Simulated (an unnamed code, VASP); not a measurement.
# Ag4W11: VASP beside the unnamed code, part 2 of 2

Wanted: the spread between two codes on one cell, functional and k mesh.  The structure shown is the end of the VASP relaxation below.

VASP 6.6.1 and the unnamed code.

So far: The structure; VASP: relaxation, PBE.

## Step 3: unnamed code: single point, PBE

Level of this step: the unnamed code beside VASP: Kohn-Sham DFT, plane waves, PBE (unnamed code).

The unnamed code runs on its default PAW (the set named soft_2) files.

The same cell, functional, mesh and smearing now go to the unnamed code, which takes its cutoff from its data sets.

input.yaml reads:

```yaml
crystal:
  lattice:
    - [-4.00137081, 4.00137081, 4.00137081]
    - [4.00137081, -4.00137081, 4.00137081]
    - [4.00137081, 4.00137081, -4.00137081]
  atoms:
    - { symbol: W, position: [0.49969343, 0.75001585, 0.24906063] }
    - { symbol: W, position: [0.49992467, 0.24997652, 0.74904452] }
    - { symbol: W, position: [0.99951553, 0.74956501, 0.74892133] }
    - { symbol: W, position: [0.252582, 0.99056437, 0.2432252] }
    - { symbol: W, position: [0.74678082, 0.50941511, 0.25486547] }
    - { symbol: W, position: [0.74627134, 0.99066258, 0.73709682] }
    - { symbol: W, position: [0.25355251, 0.50935968, 0.76149959] }
    - { symbol: W, position: [0.25326196, 0.24477218, 0.99053087] }
    - { symbol: W, position: [0.74612614, 0.7380002, 0.99052658] }
    - { symbol: W, position: [0.74660361, 0.25509053, 0.50808319] }
    - { symbol: W, position: [0.25338647, 0.76208808, 0.50804881] }
    - { symbol: Ag, position: [0.4681867, 0.48362886, 0.48342822] }
    - { symbol: Ag, position: [0.00056244, 0.01590727, 0.48437641] }
    - { symbol: Ag, position: [0.99952406, 0.48399625, 0.01465007] }
    - { symbol: Ag, position: [0.53135846, 0.01645035, 0.01525629] }
hamiltonian:
  xc: pbe
  pseudopotentials: { kind: paw }
kpoints:
  mp_grid: { grid: [3, 3, 3] }
scf:
  occupations: { method: methfessel_paxton, width: 0.15 }
  n_extra_bands: 7
output:
  forces: true
  eigenvalues: true
  write_density: true
  write_potential: true
  elf: true
  volumetric_format: npy
```

Started as:

```bash
dft run input.yaml --threads 4 --pin off --max-ram 9216MiB --backend cpu --events-out ev --progress --plain --runs-dir out
```

Numbers of over 12 decimals in the logs are rounded to 6 here.

What it wrote:

```text
scf.n_extra_bands = 7 over 115 filled bands (N_el = 230.0): the run solves 122 bands
Engine: dft, aarch64-unknown-linux-gnu
Pseudopotentials: kind: paw
Pseudopotential: W, paw, valence charge 14, recommended cutoff 420 eV (normal), W.paw
Pseudopotential: Ag, paw, valence charge 19, recommended cutoff 420 eV (normal), Ag.paw
Functional definition: PBE
  parameter kappa = 0.804
  parameter beta = 0.066725
  exchange = pbe_x(kappa = kappa, mu = beta*pi^2/3)
  correlation = pbe_c(beta = beta)
Crystal: 15 atoms, lattice volume = 256.263 Å³
Basis set: ecut = 420 eV, 5017 PW (Γ), exchange–correlation on 96×96×96 points (8 copies of the dense FFT grid, shifted against one another)
Bands: 122, of which v1, the nominal top of the filled ones, is band 115 counted from 1 (114 counted from 0)
Symmetry: 1 space group operations
Space group: P1 (ITA 1), of the structure as read, at distance tolerance 6.4e-5 Å
k-points: 14 of 27 (time reversal used)
Non-local potential: W, projectors of the file, l = 0: 3, l = 1: 2, l = 2: 2, l = 3: 1
Non-local potential: Ag, projectors of the file, l = 0: 3, l = 1: 2, l = 2: 2, l = 3: 1
PAW form: soft (Blöchl's): semilocal exchange-correlation on the pseudo side does not see the compensation charge
PAW one-centre angular grid: W, 590 points (default); XC on 64 Gauss nodes
PAW one-centre angular grid: Ag, 590 points (default); XC on 64 Gauss nodes
Initial density: superposition of atomic densities (neutral atoms: chi_scale 0, normalization atom), corrected by the library's trained network
Initial wavefunctions: pseudopotential atomic-orbital guess
Functional: x = pbe(κ = 0.804, μ = 0.219515), c = pbe(β = 0.066725)
SCF iter   1: F=—  HF=-144584.693805 eV  |F-HF|=—  |Δ(HF+E_count)|=         —  Δρ=6.99e-3  dr2=1.99e-1  ethr=1.77e-3  ⟨swp⟩=5.0  Hψ=5849  notcnv=0
preconditioner: auto → Kerker (q_TF=auto, 2.680 Å⁻¹)  [metal: Δε(μ)=0.033 eV  Ē_g=4.364 eV  σ=0.150 eV  W_gap=0.18  n_scr=78 (ndim 8)  ℏωp=24.3 eV  f_vac=0.007  D(μ)=9.19/eV (n_scr^D=78)]
SCF iter   2: F=—  HF=-144584.673742 eV  |F-HF|=—  |Δ(HF+E_count)|=   2.01e-2  S|Δr|=    0.00e0  Δρ=3.33e-3  dr2=1.95e-2  ethr=8.65e-5  ⟨swp⟩=1.9  Hψ=2310  notcnv=0
SCF iter   3: F=—  HF=-144584.672238 eV  |F-HF|=—  |Δ(HF+E_count)|=   1.50e-3  S|Δr|=    0.00e0  Δρ=1.42e-3  dr2=4.66e-3  ethr=8.46e-6  ⟨swp⟩=2.2  Hψ=2303  notcnv=0
SCF iter   4: F=—  HF=-144584.671842 eV  |F-HF|=—  |Δ(HF+E_count)|=   3.96e-4  S|Δr|=    0.00e0  Δρ=2.29e-4  dr2=2.14e-4  ethr=2.02e-6  ⟨swp⟩=2.0  Hψ=2488  notcnv=0
SCF iter   5: F=—  HF=-144584.671828 eV  |F-HF|=—  |Δ(HF+E_count)|=   1.39e-5  S|Δr|=    0.00e0  Δρ=1.42e-4  dr2=1.21e-4  ethr=9.33e-8  ⟨swp⟩=2.0  Hψ=2497  notcnv=0
SCF iter   6: F=—  HF=-144584.671793 eV  |F-HF|=—  |Δ(HF+E_count)|=   3.45e-5  S|Δr|=    0.00e0  Δρ=3.71e-5  dr2=5.87e-6  ethr=5.24e-8  ⟨swp⟩=2.0  Hψ=2177  notcnv=0
SCF iter   7: F=—  HF=-144584.671384 eV  |F-HF|=—  |Δ(HF+E_count)|=   4.09e-4  S|Δr|=    0.00e0  Δρ=1.55e-5  dr2=1.75e-6  ethr=2.55e-9  ⟨swp⟩=2.0  Hψ=2485  notcnv=0
SCF iter   8: F=—  HF=-144584.671384 eV  |F-HF|=—  |Δ(HF+E_count)|=   8.24e-8  S|Δr|=    0.00e0  Δρ=1.33e-5  dr2=1.23e-6  ethr=7.59e-10  ⟨swp⟩=2.0  Hψ=2483  notcnv=0
SCF iter   9: F=—  HF=-144584.671384 eV  |F-HF|=—  |Δ(HF+E_count)|=   5.77e-8  S|Δr|=    0.00e0  Δρ=4.01e-6  dr2=1.08e-7  ethr=5.34e-10  ⟨swp⟩=2.0  Hψ=2188  notcnv=0
SCF iter  10: F=-144584.671384 eV  HF=-144584.671384 eV  |F-HF|=2.09e-8  |Δ(HF+E_count)|=   1.47e-8  S|Δr|=    0.00e0  Δρ=2.79e-6  dr2=2.70e-8  ethr=4.35e-11  ⟨swp⟩=10.1  Hψ=12182  notcnv=0
SCF 1 converged in 10 iterations: F = -144584.671384 eV  dr2 = 2.70e-8
  greatest PAW one-centre occupation: 1.001 electrons in one spin orbital (limit 2), on the Ag atom at site 12 (counted from 0), in its partial waves of l = 0
SCF converged after 10 iterations
Stability not checked: this state was not tested for a lower state beside it, because cold or Methfessel-Paxton smearing, or corrected tetrahedra, fill the levels in a way that the test cannot read (fill_not_monotonic; see scf.lower_state_search)
Free energy (F): -144584.671384 eV
Harris-Foulkes:  -144584.671384 eV  (|F-HF|=2.09e-8)
Internal energy: -144584.673750 eV  (E = F + TS)
E sigma→0 (E₀):  -144584.671976 eV
Entropy (-TS):   0.002366 eV (0.158 meV/atom)
Fermi energy:    19.702399 eV
--- Per-component energies (eV) ---
  E_band       = -2100.727729
  E_kinetic    = 7034.500526
  E_local      = -17371.730612  (includes V_loc(G=0)·N_el)
  E_nonlocal   = 320.321163
  E_hartree    = 7236.292135
  E_xc         = -3669.435178
  E_vxc        = -3558.753200  (∫ρ·V_xc dr)
  E_paw        = -109781.452903  (= ΣΔE_a)
  E_vpaw       = -2997.662201  (= ΣTr[D̂ρ^β])
  E_aug_tail   = 0.000494  (compensation charges beyond the density's cutoff)
  E_ewald      = -28353.169375
  E_smearing   = 0.002366  (= −TS)
  E_closure    = 0.000000  (closes the sum)
  Σ components = -144584.671384   (vs F -144584.671384, Δ=0.00e0)
--- Forces (eV/Å), atoms counted from 1 ---
  atom   1  W      0.00893640     0.02446667    -0.00176803
  atom   2  W      0.00559041     0.01317859    -0.00528396
  atom   3  W      0.01584457     0.01187240     0.00983165
  atom   4  W      0.03906703    -0.06814027     0.01287325
  atom   5  W     -0.03947750     0.07159473    -0.02183819
  atom   6  W      0.02990420     0.06820944     0.01581216
  atom   7  W     -0.03128055    -0.07267185    -0.02616770
  atom   8  W      0.02418731    -0.00185140    -0.07929168
  atom   9  W      0.02550505     0.01559456     0.08447405
  atom  10  W     -0.02854715    -0.01526788     0.07519220
  atom  11  W     -0.03236788    -0.00366647    -0.07392709
  atom  12  Ag    -0.00509352    -0.01433029     0.03043035
  atom  13  Ag    -0.00247166    -0.03708690    -0.01403140
  atom  14  Ag     0.00209645     0.00638249     0.00644111
  atom  15  Ag    -0.01189047     0.00171514    -0.01274478
  max |Σ_I F_I| component: 2.67e-6 eV/Å
--- Band table (eV; the first three rows and the last of 14) ---
  k-point 0: bands = [... 111 lower, 19.3917, 19.6748, 19.6770, 19.7501, 20.3530, 20.4190, 20.4227, 20.4344, ... 3 higher]
  k-point 1: bands = [... 111 lower, 18.9169, 19.1733, 19.1778, 19.8172, 20.0654, 20.1396, 20.4205, 20.4321, ... 3 higher]
  k-point 2: bands = [... 111 lower, 18.9195, 19.1726, 19.1765, 19.8233, 20.0647, 20.1432, 20.4173, 20.4231, ... 3 higher]
  k-point 13: bands = [... 111 lower, 19.2939, 19.4703, 19.4755, 19.7775, 19.7845, 20.0326, 20.0817, 20.0839, ... 3 higher]
```

Run time: 17 s. Hardware: 4 threads of Arm Neoverse V2, shared host; peak memory 1.1 GiB.

## Step 4: Differences

Known differences besides the PAW data sets themselves: the data sets hold 230 valence electrons in the unnamed code (default PAW (the set named soft_2) files) and 110 in VASP; the cutoff is 420 eV in the unnamed code and 280 eV in VASP (PREC = Normal, projectors in real space); VASP leaves aspherical gradient terms in its spheres out (LASPH is not set), the unnamed code keeps them. Total energies have different zeros and are not compared.

At this near-relaxed geometry the largest component of a force difference is 87 meV/Å.

## Step 5: Further runs

The difference is large enough to ask for its cause, so further runs change the set-up of one program at a time, as the table lists.

| run | r.m.s. force difference (meV/Å) |
| --- | --- |
| as above | 42 |
| norm-conserving potentials (cutoff 1007 eV) | 45 |

The further unnamed-code run took 52 s on 4 threads of Arm Neoverse V2, shared host.

## Step 6: Outcome

```
r.m.s. force difference (single point, PBE) : 42 meV/Å
```

What this shows: The r.m.s. force difference is 42 meV/Å (single point, PBE), beyond the 12 meV/Å picked in this series as the mark of a large difference. For single point, PBE: no further run halves the r.m.s. force difference; only the unnamed code's side was varied. 1 further run on this material is not shown. Differences of this kind measure data sets and numerical settings, not the functional's error against experiment.

[Lines on the potential files, build, host, timing and source positions are cut from VASP's logs without a mark.]

[Logs are printed without paths, hosts, clocks, repeated set-up lines and the standing remarks that a program may print on its own settings, such as how far it seeks lower states.]

[Hosts, paths, dates, database ids (printed as entryN), source tags and the programs' standing remarks are cut or masked in the printed files.]
